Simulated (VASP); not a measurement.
# Tb2GeO (Amm2) in VASP: notebook

Tb2GeO is run at these levels: PBE; tasks: relaxation of cell and atoms, single point.

All numbers are computed with VASP 6.6.1; they aren't measurements. Logs are shortened: lines on timing, memory, paths and dates and some standing lists are left out, and cuts for length are marked.

## Step 1: The cell of the first run

It takes space group Amm2 (No. 38, orthorhombic). The conventional cell has a = 4.730 Å, b = 7.191 Å, c = 5.555 Å, α = 90.00°, β = 90.00°, γ = 90.00°. Tb (site symmetry m) has 1 O at 1.89 Å within 2.5 Å. Within 4.8 Å of Ge (site symmetry mm2) lie 12 Tb at 3.18 to 4.59 Å and 8 O at 3.54 to 4.31 Å and 6 Ge at 4.54 to 4.73 Å. O (site symmetry mm2) has 2 Tb at 1.89 Å within 2.5 Å.

The cell was built from a structure type or drawn by symmetry, and may not be a known phase.

## Step 2: Relaxation of cell and atoms, PBE

Contents of INCAR:

```
SYSTEM = Tb2GeO
  PREC = Accurate
  ENCUT = 600
  EDIFF = 1E-7
  ISMEAR = 0
  SIGMA = 0.15
  LREAL = .FALSE.
  LASPH = .TRUE.
  NELM = 200
  ALGO = Normal
  ISIF = 3
  LWAVE = .FALSE.
  LCHARG = .FALSE.
  GGA = PE
  IBRION = 2
  NSW = 36
  EDIFFG = -0.08
  GGA_COMPAT = .FALSE.
  NELMIN = 4
  LMAXMIX = 6
```

Contents of KPOINTS:

```
regular mesh
0
G
  3 3 3
  0 0 0
```

Contents of POSCAR:

```
Tb2GeO
1.0
    4.7302974900      0.0000000000      0.0000000000
    0.0000000000      3.5954685900      2.7773146000
    0.0000000000     -3.5954685900      2.7773146000
Tb Ge O
2 1 1
Direct
    0.5000000000      0.9275259500      0.4733791300
    0.5000000000      0.4733791300      0.9275259500
    0.0000000000      0.0550698600      0.0550698600
    0.5000000000      0.5294083600      0.5294083600
```

Potentials or basis: VASP PAW PBE potentials, release 64 (Tb_3, Ge_d, O), 4f in core.

The run is started by

```console
$ cat potpaw_PBE.64/Tb_3/POTCAR potpaw_PBE.64/Ge_d/POTCAR potpaw_PBE.64/O/POTCAR > POTCAR
$ mpirun -np 1 vasp_std > vasp.out
```

OUTCAR:

```text
SYSTEM = Tb2GeO
   PREC = Accurate
   ENCUT = 600
   EDIFF = 1E-7
   ISMEAR = 0
   LREAL = .FALSE.
   LASPH = .TRUE.
   NELM = 200
   ISIF = 3
   GGA = PE
   IBRION = 2
   NSW = 36
   EDIFFG = -0.08
   NELMIN = 4

 ion  position               nearest neighbor table
   1  0.500  0.928  0.473-   4 1.89   4 2.68   2 2.80   2 2.80   3 3.18   3 3.18   2 3.27
   2  0.500  0.473  0.928-   4 1.89   4 2.68   1 2.80   1 2.80   3 3.18   3 3.18   1 3.27
   3  0.000  0.055  0.055-   1 3.18   2 3.18   1 3.18   2 3.18
   4  0.500  0.529  0.529-   1 1.89   2 1.89   2 2.68   1 2.68

  LATTYP: Found a base centered orthorhombic cell.
 ALAT       =     5.5546292000
 B/A-ratio  =     1.2945845566
 C/A-ratio  =     0.8515955466

  Lattice vectors:

 A1 = (   0.0000000000,   3.5954685900,   2.7773146000)
 A2 = (   0.0000000000,  -3.5954685900,   2.7773146000)
 A3 = (   4.7302974900,   0.0000000000,   0.0000000000)

Analysis of symmetry for initial positions (statically):
=====================================================================
 Subroutine PRICEL returns:
 Original cell was already a primitive cell.

 Routine SETGRP: Setting up the symmetry group for a
 base centered orthorhombic supercell.

 Subroutine GETGRP returns: Found  4 space group operations
 (whereof  4 operations were pure point group operations)
 out of a pool of  8 trial point group operations.

The static configuration has the point symmetry C_2v.

Analysis of symmetry for dynamics (positions and initial velocities):
=====================================================================
 Subroutine PRICEL returns:
 Original cell was already a primitive cell.

 Routine SETGRP: Setting up the symmetry group for a
 base centered orthorhombic supercell.

 Subroutine GETGRP returns: Found  4 space group operations
 (whereof  4 operations were pure point group operations)
 out of a pool of  8 trial point group operations.

The dynamic configuration has the point symmetry C_2v.

 Subroutine INISYM returns: Found  4 space group operations
 (whereof  4 operations are pure point group operations),
 and found     1 'primitive' translations

----------------------------------------------------------------------------------------

                                     Primitive cell

  volume of cell :      94.4711

  direct lattice vectors                    reciprocal lattice vectors
     4.730297490  0.000000000  0.000000000     0.211403194  0.000000000  0.000000000
     0.000000000  3.595468590  2.777314600     0.000000000  0.139063932  0.180030019
     0.000000000 -3.595468590  2.777314600     0.000000000 -0.139063932  0.180030019

  length of vectors
     4.730297490  4.543222509  4.543222509     0.211403194  0.227485351  0.227485351

  position of ions in fractional coordinates (direct lattice)
     0.500000000  0.927525950  0.473379130
     0.500000000  0.473379130  0.927525950
     0.000000000  0.055069860  0.055069860
     0.500000000  0.529408360  0.529408360

  ion indices of the primitive-cell ions
   primitive index   ion index
                 1           1
                 2           2
                 3           3
                 4           4

----------------------------------------------------------------------------------------

 KPOINTS: regular mesh

Automatic generation of k-mesh.
 Grid dimensions read from file:
 generate k-points for:    3    3    3

 Generating k-lattice:

  Cartesian coordinates                     Fractional coordinates (reciprocal lattice)
     0.070467731  0.000000000  0.000000000     0.333333333  0.000000000  0.000000000
     0.000000000  0.046354644  0.060010006     0.000000000  0.333333333  0.000000000
     0.000000000 -0.046354644  0.060010006     0.000000000  0.000000000  0.333333333

  Length of vectors
     0.070467731  0.075828450  0.075828450

  Shift w.r.t. Gamma in fractional coordinates (k-lattice)
     0.000000000  0.000000000  0.000000000

 Subroutine IBZKPT returns following result:
 ===========================================

 Found      8 irreducible k-points:

 Following reciprocal coordinates:
            Coordinates               Weight
  0.000000  0.000000  0.000000      1.000000
  0.333333  0.000000  0.000000      2.000000
  0.000000  0.333333 -0.000000      4.000000
  0.333333  0.333333 -0.000000      8.000000
  0.000000  0.333333  0.333333      2.000000
  0.333333  0.333333  0.333333      4.000000
  0.000000 -0.333333  0.333333      2.000000
  0.333333 -0.333333  0.333333      4.000000
   k-points           NKPTS =      8   k-points in BZ     NKDIM =      8   number of bands    NBANDS=     23
   number of dos      NEDOS =    301   number of ions     NIONS =      4
   total plane-waves  NPLWV =  51840
   dimension x,y,z NGX =    40 NGY =   36 NGZ =   36
   dimension x,y,z NGXF=    80 NGYF=   72 NGZF=   72
   ions per type =               2   1   1
   NGX,Y,Z   is equivalent  to a cutoff of  14.06, 13.17, 13.17 a.u.
   NGXF,Y,Z  is equivalent  to a cutoff of  28.12, 26.35, 26.35 a.u.
 SYSTEM =  Tb2GeO
   PREC   = accura    normal or accurate (medium, high low for compatibility)
   ISTART =      0    job   : 0-new  1-cont  2-samecut
   ICHARG =      2    charge: 1-file 2-atom 10-const
   ISPIN  =      1    spin polarized calculation?
   LNONCOLLINEAR =      F non collinear calculations
   LSORBIT =      F    spin-orbit coupling
   LASPH  =      T    aspherical Exc in radial PAW
   ENCUT  =  600.0 eV  44.10 Ry    6.64 a.u.   9.45  9.07  9.07*2*pi/ulx,y,z
   NELM   =    200;   NELMIN=  4; NELMDL= -5     # of ELM steps
   EDIFF  = 0.1E-06   stopping-criterion for ELM
   LREAL  =      F    real-space projection
   EDIFFG = -.8E-01   stopping-criterion for IOM
   NSW    =     36    number of steps for IOM
   IBRION =      2    ionic relax: 0-MD 1-quasi-New 2-CG
   NFREE  =      1    steps in history (QN), initial steepest desc. (CG)
   ISIF   =      3    stress and relaxation
   ISYM   =      2    0-nonsym 1-usesym 2-fastsym
   POTIM  = 0.5000    time-step for ionic-motion
   TEBEG  =    0.0;   TEEND  =   0.0 temperature during run
   PSTRESS=    0.0 pullay stress
   NELECT =      38.0000    total number of electrons
   NUPDOWN=      -1.0000    fix difference up-down
   EMIN   =  10.00;   EMAX   =-10.00  energy-range for DOS
   EFERMI =   0.00;   METHOD = LEGACY
   ISMEAR =     0;   SIGMA  =   0.15  broadening in eV -4-tet -1-fermi 0-gaus
   EFERMI_NEDOS =   21; number of points for ismear=-14 and -15
   IALGO  =     38    algorithm
   IMIX   =      4    mixing-type and parameters
     AMIX     =   0.40;   BMIX     =  1.00
     AMIX_MAG =   1.60;   BMIX_MAG =  1.00
  volume/ion in A,a.u.               =      23.62       159.38
  Fermi-wavevector in a.u.,A,eV,Ry     =   1.208471  2.283680 19.869989  1.460403
  Thomas-Fermi vector in A             =   2.344078
   LORBIT       =      0    0 simple, 1 ext, 2 COOP (PROOUT), +10 PAW based schemes
   GGA     = PE    functional components
   LHFCALC =     F    Hartree Fock is set to
   AEXX    =    0.0000 exact exchange contribution
   IVDW    =     0    specifies the selected vdW correction
   LEPSILON=     F    determine dielectric tensor
   LRPA    =     F    only Hartree local field effects (RPA)
 conjugate gradient relaxation of ions
 non-spin polarized calculation
 Gauss-broadening in eV      SIGMA  =   0.15
  energy-cutoff  :      600.00
  volume of cell :       94.47
 maximum number of plane-waves:      3183
 NGX is ok and might be reduce to    40
   NGX = 19   NGY = 19   NGZ = 19

--------------------------------------- Ionic step        1  -------------------------------------------

 number of electron      38.0000008 magnetization

 Free energy of the ion-electron system (eV)
  ---------------------------------------------------
  ext. energy  EPLUGINS =         0.00000000
  ---------------------------------------------------
  free energy    TOTEN  =       -21.90621189 eV

  energy without entropy =      -21.85983643  energy(sigma->0) =      -21.88302416

------------------------ aborting loop because EDIFF is reached ----------------------------------------

  FORCE on cell =-STRESS in cart. coord.  units (eV):
  Direction    XX          YY          ZZ          XY          YZ          ZX
  --------------------------------------------------------------------------------------
  -------------------------------------------------------------------------------------
  Total       -5.4820750     11.2620631     16.6570346      0.0000000      0.0000000      0.0000000
  in kB      -92.9729316    190.9983053    282.4940095      0.0000000      0.0000000      0.0000000
  external PRESSURE =     126.8397944 kB  Pullay stress =       0.0000000 kB
[... 95 lines left out ...]
  FREE ENERGIE OF THE ION-ELECTRON SYSTEM (eV)
  ---------------------------------------------------
  free  energy   TOTEN  =       -23.6123558778 eV

  energy  without entropy=      -23.5687697174  energy(sigma->0) =      -23.59056280

 E-fermi :   2.9986     XC(G=0):  -9.7240

 val. band max:        2.8607097406   @ k =   0.0000   0.0000   0.0000
 cond. band min:       3.1500733628   @ k =   0.3333   0.0000   0.0000
 fundamental gap:      0.2893636221
 Fermi energy:         2.9986147687

 k-point     1 :       0.0000    0.0000    0.0000
  band No.  band energies     occupation
      1     -20.1594      2.00000
      2     -20.1592      2.00000
      3     -20.1543      2.00000
      4     -20.1284      2.00000
      5     -20.1158      2.00000
      6     -20.0386      2.00000
[... 197 lines left out ...]
     22       5.5988      0.00000
     23       6.0573      0.00000

 E-fermi :   3.1441     XC(G=0):  -9.8313

 val. band max:        2.9630898023   @ k =   0.0000   0.0000   0.0000
 cond. band min:       3.3160910776   @ k =   0.3333   0.0000   0.0000
 fundamental gap:      0.3530012753
 Fermi energy:         3.1440798100

 k-point     1 :       0.0000    0.0000    0.0000
  band No.  band energies     occupation
      1     -19.9994      2.00000
      2     -19.9895      2.00000
      3     -19.9887      2.00000
      4     -19.9552      2.00000
      5     -19.9422      2.00000
      6     -19.7478      2.00000
[... 197 lines left out ...]
     22       5.7109      0.00000
     23       6.2149      0.00000

[... ionic steps 4 to 15 ...]

--------------------------------------- Ionic step       16  -------------------------------------------

 number of electron      38.0000016 magnetization

------------------------ aborting loop because EDIFF is reached ----------------------------------------

  FORCE on cell =-STRESS in cart. coord.  units (eV):
  Direction    XX          YY          ZZ          XY          YZ          ZX
  --------------------------------------------------------------------------------------
  -------------------------------------------------------------------------------------
  Total        0.0466939      0.0493012      0.0765455      0.0000000      0.0000000      0.0000000
  in kB        0.8698423      0.9184132      1.4259356      0.0000000      0.0000000      0.0000000
  external PRESSURE =       1.0713971 kB  Pullay stress =       0.0000000 kB
[... 61 lines left out ...]
  energy  without entropy=      -25.6865365553  energy(sigma->0) =      -25.70098184

--------------------------------------- Ionic step       18  -------------------------------------------

 number of electron      38.0000014 magnetization

 Free energy of the ion-electron system (eV)
  ---------------------------------------------------
  ext. energy  EPLUGINS =         0.00000000
  ---------------------------------------------------
  free energy    TOTEN  =       -25.71640825 eV

  energy without entropy =      -25.68734908  energy(sigma->0) =      -25.70187867

 E-fermi :   3.8268     XC(G=0): -10.2700

 val. band max:        3.8102676138   @ k =   0.0000   0.3333  -0.0000
 cond. band min:       3.8747220784   @ k =   0.0000   0.3333  -0.0000
 fundamental gap:      0.0644544646
 Fermi energy:         3.8268206109

 k-point     1 :       0.0000    0.0000    0.0000
  band No.  band energies     occupation
      1     -19.5090      2.00000
      2     -19.5083      2.00000
      3     -19.5039      2.00000
      4     -19.4790      2.00000
      5     -19.4659      2.00000
      6     -18.9767      2.00000
[... 228 lines left out ...]
  FREE ENERGIE OF THE ION-ELECTRON SYSTEM (eV)
  ---------------------------------------------------
  free  energy   TOTEN  =       -25.7164082487 eV

  energy  without entropy=      -25.6873490843  energy(sigma->0) =      -25.70187867

 reached required accuracy - stopping structural energy minimisation
```

Wall time 4 min (1 thread of AMD EPYC 9R45 (Zen 5), shared host); peak memory 0.2 GiB.

Results:

```yaml
Free_energy: -25.7164 eV
Relaxed_volume: 21.55 Å³/atom
Relaxed_cell: a = 3.934 Å, b = 4.681 Å, c = 4.681 Å, α = 90.14°, β = 90.00°, γ = 90.00°
Space_group_after_relaxing_to_0.1_Å: P4/mmm (No. 123)
Energy_gained_by_relaxing: 952.5 meV/atom
Ionic_steps: 18
Pressure_after_relaxing: -0.1 GPa
Largest_force_after_relaxing: 0.057 eV/Å
Band_gap_on_the_k_mesh: zero (bands 19 and 20 overlap by 0.46 eV)
```

Forces in eV/Å, atoms in the order of the input:
```
Tb   0.000 -0.024  0.023
Tb   0.000  0.024  0.023
Ge   0.000  0.000 -0.057
O    0.000  0.000  0.011
```

Step by step:
```csv
step,energy change (eV),largest force (eV/Å),pressure (GPa),volume (Å³)
1,0.0000,5.7251,12.68,94.47
2,-0.7568,0.4581,-13.15,120.34
3,-1.7061,0.5680,-7.34,106.28
4,-3.2837,1.1594,-5.20,96.54
5,-3.3556,1.2802,-4.18,94.70
6,-3.3614,1.3129,-3.89,94.22
7,-3.5545,1.3335,1.96,87.00
8,-3.5558,1.3291,2.71,86.27
9,-3.7058,0.7097,1.66,86.01
10,-3.7449,0.5877,1.39,85.81
11,-3.7479,0.6174,1.35,85.75
12,-3.7880,0.2477,-1.79,88.06
13,-3.7890,0.2946,-1.41,87.74
14,-3.8063,0.1491,0.04,86.11
15,-3.8063,0.1473,0.10,86.05
16,-3.8090,0.1079,0.11,86.01
17,-3.8092,0.0951,0.12,85.99
18,-3.8102,0.0566,-0.11,86.19
```

Final structure:
```
CELL_PARAMETERS angstrom
3.93419 0.00000 0.00000
0.00000 3.31370 3.30568
0.00000 -3.31370 3.30568
ATOMIC_POSITIONS crystal
Tb 0.50000 0.99569 0.49529
Tb 0.50000 0.49529 0.99569
Ge 0.00000 0.99832 0.99832
O 0.50000 0.49609 0.49609
```

Levels at points of the mesh, in eV from the Fermi level:
| k point | band 17 | band 18 | band 19 | band 20 | band 21 | band 22 |
| --- | --- | --- | --- | --- | --- | --- |
| (0.00, 0.00, 0.00) | -0.81 | -0.30 | 0.40 | 0.41 | 0.91 | 1.52 |

Caveat: the k points lie up to 0.53 Å⁻¹ apart in the final cell; the electronic state changed during the relaxation; a cell axis changed by over 15 % at a fixed basis, so the end point is rough; spin-orbit coupling is left out, which moves the levels of the heavy elements; the 4f electrons are frozen in the core, so they carry no moment and show no levels; the run has no spin polarisation; the relaxation stopped at a loose force limit of 0.08 eV/Å, so its end isn't a converged minimum. Spin polarisation is off, so any magnetic state and its effect on volume and gap are missing.

(Continued in part 2 of 2.)
